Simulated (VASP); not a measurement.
# BaHg (Cmmm) in VASP: further runs

Runs on BaHg. Level: PBEsol. Tasks: single point.

Program: VASP 6.6.1. These are calculated values, not measurements. Logs are shortened: lines on timing, memory, paths and dates and some standing lists are left out, and cuts for length are marked.

## Step 1: The cell of the first run

Symmetry: Cmmm, No. 65, orthorhombic system. The conventional cell has a = 5.895 Å, b = 5.924 Å, c = 4.179 Å, α = 90.00°, β = 90.00°, γ = 90.00°. Ba (site symmetry mmm) has 8 Hg at 3.61 to 3.62 Å and 6 Ba at 4.18 Å within 4.7 Å. Hg (site symmetry mmm) has 8 Ba at 3.61 to 3.62 Å and 6 Hg at 4.18 Å within 4.7 Å.

## Step 2: Single point, PBEsol

Contents of INCAR:

```
ALGO = Normal
EDIFF = 1E-7
ENCUT = 520
GGA = PS
ISIF = 2
ISMEAR = 0
LASPH = True
LCHARG = False
LREAL = False
LWAVE = False
NBANDS = 18
NELM = 80
PREC = Accurate
SIGMA = 0.1
```

Contents of KPOINTS:

```
k-points
0
Gamma
  8 8 8
```

Contents of POSCAR:

```
BaHg
1.0
    4.1787600000      0.0104469000      0.0000000000
    0.0104469000      4.1787600000      0.0000000000
    0.0000000000      0.0000000000      4.1787600000
Ba Hg
1 1
Direct
    0.0000000000      0.0000000000      0.0000000000
    0.5000000000      0.5000000000      0.5000000000
```

Potentials or basis: VASP PAW PBE potentials, release 64 (Ba_sv, Hg).

The run is started by

```bash
$ cat potpaw_PBE.64/Ba_sv/POTCAR potpaw_PBE.64/Hg/POTCAR > POTCAR
$ mpirun -np 1 vasp_std > vasp.out
```

OUTCAR:

```text
EDIFF = 1E-7
   ENCUT = 520
   GGA = PS
   ISIF = 2
   ISMEAR = 0
   LASPH = True
   LREAL = False
   NELM = 80
   PREC = Accurate

 ion  position               nearest neighbor table
   1  0.000  0.000  0.000-   2 3.61   2 3.61   2 3.61   2 3.61   2 3.62   2 3.62   2 3.62   2 3.62

   2  0.500  0.500  0.500-   1 3.61   1 3.61   1 3.61   1 3.61   1 3.62   1 3.62   1 3.62   1 3.62

  LATTYP: Found a base centered orthorhombic cell.
 ALAT       =     5.8948849182
 B/A-ratio  =     1.0050125313
 C/A-ratio  =     0.7088789786

  Lattice vectors:

 A1 = (  -0.0104469000,  -4.1787600000,   0.0000000000)
 A2 = (   4.1787600000,   0.0104469000,   0.0000000000)
 A3 = (   0.0000000000,   0.0000000000,   4.1787600000)

Analysis of symmetry for initial positions (statically):
=====================================================================
 Subroutine PRICEL returns:
 Original cell was already a primitive cell.

 Routine SETGRP: Setting up the symmetry group for a
 base centered orthorhombic supercell.

 Subroutine GETGRP returns: Found  8 space group operations
 (whereof  8 operations were pure point group operations)
 out of a pool of  8 trial point group operations.

The static configuration has the point symmetry D_2h.

Analysis of symmetry for dynamics (positions and initial velocities):
=====================================================================
 Subroutine PRICEL returns:
 Original cell was already a primitive cell.

 Routine SETGRP: Setting up the symmetry group for a
 base centered orthorhombic supercell.

 Subroutine GETGRP returns: Found  8 space group operations
 (whereof  8 operations were pure point group operations)
 out of a pool of  8 trial point group operations.

The dynamic configuration has the point symmetry D_2h.

 Subroutine INISYM returns: Found  8 space group operations
 (whereof  8 operations are pure point group operations),
 and found     1 'primitive' translations

----------------------------------------------------------------------------------------

                                     Primitive cell

  volume of cell :      72.9692

  direct lattice vectors                    reciprocal lattice vectors
     4.178760000  0.010446900  0.000000000     0.239306936 -0.000598267  0.000000000
     0.010446900  4.178760000  0.000000000    -0.000598267  0.239306936  0.000000000
     0.000000000  0.000000000  4.178760000     0.000000000  0.000000000  0.239305440

  length of vectors
     4.178773059  4.178773059  4.178760000     0.239307683  0.239307683  0.239305440

  position of ions in fractional coordinates (direct lattice)
     0.000000000  0.000000000  0.000000000
     0.500000000  0.500000000  0.500000000

  ion indices of the primitive-cell ions
   primitive index   ion index
                 1           1
                 2           2

----------------------------------------------------------------------------------------

 KPOINTS: k-points

Automatic generation of k-mesh.
 Grid dimensions read from file:
 generate k-points for:    8    8    8

 Generating k-lattice:

  Cartesian coordinates                     Fractional coordinates (reciprocal lattice)
     0.029913367 -0.000074783  0.000000000     0.125000000  0.000000000  0.000000000
    -0.000074783  0.029913367  0.000000000     0.000000000  0.125000000  0.000000000
     0.000000000  0.000000000  0.029913180     0.000000000  0.000000000  0.125000000

  Length of vectors
     0.029913460  0.029913460  0.029913180

  Shift w.r.t. Gamma in fractional coordinates (k-lattice)
     0.000000000  0.000000000  0.000000000

 Subroutine IBZKPT returns following result:
 ===========================================

 Found    105 irreducible k-points:

 Following reciprocal coordinates:
            Coordinates               Weight
  0.000000  0.000000  0.000000      1.000000
  0.125000  0.000000  0.000000      4.000000
  0.250000  0.000000  0.000000      4.000000
  0.375000  0.000000  0.000000      4.000000
  0.500000  0.000000  0.000000      2.000000
  0.125000  0.125000  0.000000      2.000000
[... 16 lines left out ...]
  0.125000  0.000000  0.125000      8.000000
  0.250000  0.000000  0.125000      8.000000
 [... further k-points ...]
   k-points           NKPTS =    105   k-points in BZ     NKDIM =    105   number of bands    NBANDS=     18
   number of dos      NEDOS =    301   number of ions     NIONS =      2
   total plane-waves  NPLWV =  32768
   dimension x,y,z NGX =    32 NGY =   32 NGZ =   32
   dimension x,y,z NGXF=    64 NGYF=   64 NGZF=   64
   ions per type =               1   1
   NGX,Y,Z   is equivalent  to a cutoff of  12.73, 12.73, 12.73 a.u.
   NGXF,Y,Z  is equivalent  to a cutoff of  25.46, 25.46, 25.46 a.u.
 SYSTEM =  unknown system
   PREC   = accura    normal or accurate (medium, high low for compatibility)
   ISTART =      0    job   : 0-new  1-cont  2-samecut
   ICHARG =      2    charge: 1-file 2-atom 10-const
   ISPIN  =      1    spin polarized calculation?
   LNONCOLLINEAR =      F non collinear calculations
   LSORBIT =      F    spin-orbit coupling
   LASPH  =      T    aspherical Exc in radial PAW
   ENCUT  =  520.0 eV  38.22 Ry    6.18 a.u.   7.77  7.77  7.77*2*pi/ulx,y,z
   NELM   =     80;   NELMIN=  2; NELMDL= -5     # of ELM steps
   EDIFF  = 0.1E-06   stopping-criterion for ELM
   LREAL  =      F    real-space projection
   EDIFFG = 0.1E-05   stopping-criterion for IOM
   NSW    =      0    number of steps for IOM
   IBRION =     -1    ionic relax: 0-MD 1-quasi-New 2-CG
   NFREE  =      0    steps in history (QN), initial steepest desc. (CG)
   ISIF   =      2    stress and relaxation
   ISYM   =      2    0-nonsym 1-usesym 2-fastsym
   POTIM  = 0.5000    time-step for ionic-motion
   TEBEG  =    0.0;   TEEND  =   0.0 temperature during run
   PSTRESS=    0.0 pullay stress
   NELECT =      22.0000    total number of electrons
   NUPDOWN=      -1.0000    fix difference up-down
   EMIN   =  10.00;   EMAX   =-10.00  energy-range for DOS
   EFERMI =   0.00;   METHOD = LEGACY
   ISMEAR =     0;   SIGMA  =   0.10  broadening in eV -4-tet -1-fermi 0-gaus
   EFERMI_NEDOS =   21; number of points for ismear=-14 and -15
   IALGO  =     38    algorithm
   IMIX   =      4    mixing-type and parameters
     AMIX     =   0.40;   BMIX     =  1.00
     AMIX_MAG =   1.60;   BMIX_MAG =  1.00
  volume/ion in A,a.u.               =      36.48       246.21
  Fermi-wavevector in a.u.,A,eV,Ry     =   1.097748  2.074442 16.395701  1.205050
  Thomas-Fermi vector in A             =   2.234113
   LORBIT       =      0    0 simple, 1 ext, 2 COOP (PROOUT), +10 PAW based schemes
   GGA     = PS    functional components
   LHFCALC =     F    Hartree Fock is set to
   AEXX    =    0.0000 exact exchange contribution
   IVDW    =     0    specifies the selected vdW correction
   LEPSILON=     F    determine dielectric tensor
   LRPA    =     F    only Hartree local field effects (RPA)
 non-spin polarized calculation
 Gauss-broadening in eV      SIGMA  =   0.10
  energy-cutoff  :      520.00
  volume of cell :       72.97
 maximum number of plane-waves:      1990
   NGX = 15   NGY = 15   NGZ = 15

 number of electron      21.9999999 magnetization

 Free energy of the ion-electron system (eV)
  ---------------------------------------------------
  ext. energy  EPLUGINS =         0.00000000
  ---------------------------------------------------
  free energy    TOTEN  =        -3.80554979 eV

  energy without entropy =       -3.79771635  energy(sigma->0) =       -3.80163307

 E-fermi :   2.4509     XC(G=0):  -9.2220

 val. band max:        2.4289576646   @ k =   0.2500   0.1250   0.0000
 cond. band min:       2.5234144233   @ k =  -0.2500   0.2500   0.1250
 fundamental gap:      0.0944567587
 Fermi energy:         2.4509410496

 k-point     1 :       0.0000    0.0000    0.0000
  band No.  band energies     occupation
      1     -25.9438      2.00000
      2     -10.9463      2.00000
      3     -10.9448      2.00000
      4     -10.9433      2.00000
      5      -4.7122      2.00000
      6      -4.7121      2.00000
[... 10 lines left out ...]
     17       7.2623      0.00000
     18       7.2646      0.00000

 k-point     2 :       0.1250    0.0000    0.0000
  band No.  band energies     occupation
      1     -25.9388      2.00000
      2     -11.0332      2.00000
      3     -10.9399      2.00000
      4     -10.9398      2.00000
      5      -4.7047      2.00000
      6      -4.6723      2.00000
[... 10 lines left out ...]
     17       8.0588      0.00000
     18       8.0596      0.00000

 k-point     3 :       0.2500    0.0000    0.0000
  band No.  band energies     occupation
      1     -25.9267      2.00000
      2     -11.2353      2.00000
      3     -10.9278      2.00000
      4     -10.9278      2.00000
      5      -4.6866      2.00000
      6      -4.5779      2.00000
[... 10 lines left out ...]
     17       9.1898      0.00000
     18       9.1905      0.00000

 k-point     4 :       0.3750    0.0000    0.0000
  band No.  band energies     occupation
      1     -25.9146      2.00000
      2     -11.4239      2.00000
      3     -10.9157      2.00000
      4     -10.9157      2.00000
      5      -4.6684      2.00000
      6      -4.4943      2.00000
[... 375 lines left out ...]
      4     -10.9383      2.00000
      5      -4.7047      2.00000
      6      -4.6723      2.00000
[... 10 lines left out ...]
     17       8.0451      0.00000
     18       8.0740      0.00000

 k-point    23 :       0.1250    0.0000    0.1250
  band No.  band energies     occupation
      1     -25.9339      2.00000
      2     -11.0397      2.00000
      3     -11.0116      2.00000
      4     -10.9342      2.00000
      5      -4.6831      2.00000
      6      -4.6493      2.00000
[... 10 lines left out ...]
     17       7.4355      0.00000
     18       8.6771      0.00000

 k-point    24 :       0.2500    0.0000    0.1250
  band No.  band energies     occupation
      1     -25.9219      2.00000
      2     -11.2242      2.00000
      3     -11.0059      2.00000
      4     -10.9207      2.00000
      5      -4.6634      2.00000
      6      -4.5633      2.00000
[... 10 lines left out ...]
     17       8.0763      0.00000
     18       9.5718      0.00000

 [... further k-points ...]

------------------------ aborting loop because EDIFF is reached ----------------------------------------

  FORCE on cell =-STRESS in cart. coord.  units (eV):
  Direction    XX          YY          ZZ          XY          YZ          ZX
  --------------------------------------------------------------------------------------
  -------------------------------------------------------------------------------------
  Total       -0.5809197     -0.5809197     -0.5808738     -0.0367164      0.0000000      0.0000000
  in kB      -12.7551955    -12.7551955    -12.7541872     -0.8061787      0.0000000      0.0000000
  external PRESSURE =     -12.7548594 kB  Pullay stress =       0.0000000 kB

 VOLUME and BASIS-vectors are now :
 -----------------------------------------------------------------------------
  energy-cutoff  :      520.00
  volume of cell :       72.97
      direct lattice vectors                 reciprocal lattice vectors
     4.178760000  0.010446900  0.000000000     0.239306936 -0.000598267  0.000000000
     0.010446900  4.178760000  0.000000000    -0.000598267  0.239306936  0.000000000
     0.000000000  0.000000000  4.178760000     0.000000000  0.000000000  0.239305440

 POSITION                                       TOTAL-FORCE (eV/Angst)
 -----------------------------------------------------------------------------------
      0.00000      0.00000      0.00000        -0.000000      0.000000      0.000000
      2.09460      2.09460      2.08938         0.000000      0.000000      0.000000
 -----------------------------------------------------------------------------------
    total drift:                                0.000000      0.000000     -0.000000

  FREE ENERGIE OF THE ION-ELECTRON SYSTEM (eV)
  ---------------------------------------------------
  free  energy   TOTEN  =        -3.8055497946 eV

  energy  without entropy=       -3.7977163491  energy(sigma->0) =       -3.80163307
```

It took 98 s on 1 thread of Intel Xeon 8259CL, shared host; peak memory 0.28 GiB.

What came out:

- Free energy: -3.8055 eV
- Pressure: -1.3 GPa
- Band gap on the k mesh: zero (bands 11 and 12 overlap by 2.06 eV)

Stress tensor (GPa, compression positive):
```
-1.28 -0.08  0.00
-0.08 -1.28  0.00
 0.00  0.00 -1.28
```

Levels at points of the mesh, in eV from the Fermi level:
```tsv
k point	band 9	band 10	band 11	band 12	band 13	band 14
(0.00, 0.00, 0.00)	-6.94	-6.14	0.82	0.82	3.91	3.91
(0.50, 0.00, 0.00)	-6.90	-4.26	-1.98	0.98	1.59	1.59
(0.50, 0.50, 0.00)	-6.76	-4.45	0.62	0.65	1.19	3.43
(0.00, 0.00, 0.50)	-6.90	-4.26	-1.98	0.98	1.57	1.61
(0.50, 0.00, 0.50)	-6.76	-4.45	0.63	0.63	1.19	3.43
(0.50, 0.50, 0.50)	-6.75	-2.97	-1.20	-1.19	-1.19	5.85
```

Caveat: the PAW data sets were made with another functional, which shifts forces and pressure a little; spin-orbit coupling is left out, which moves the levels of the heavy elements.

[end of part 1 of 2]

The gap in the log of VASP goes by the Fermi energy; the results here count the filled bands.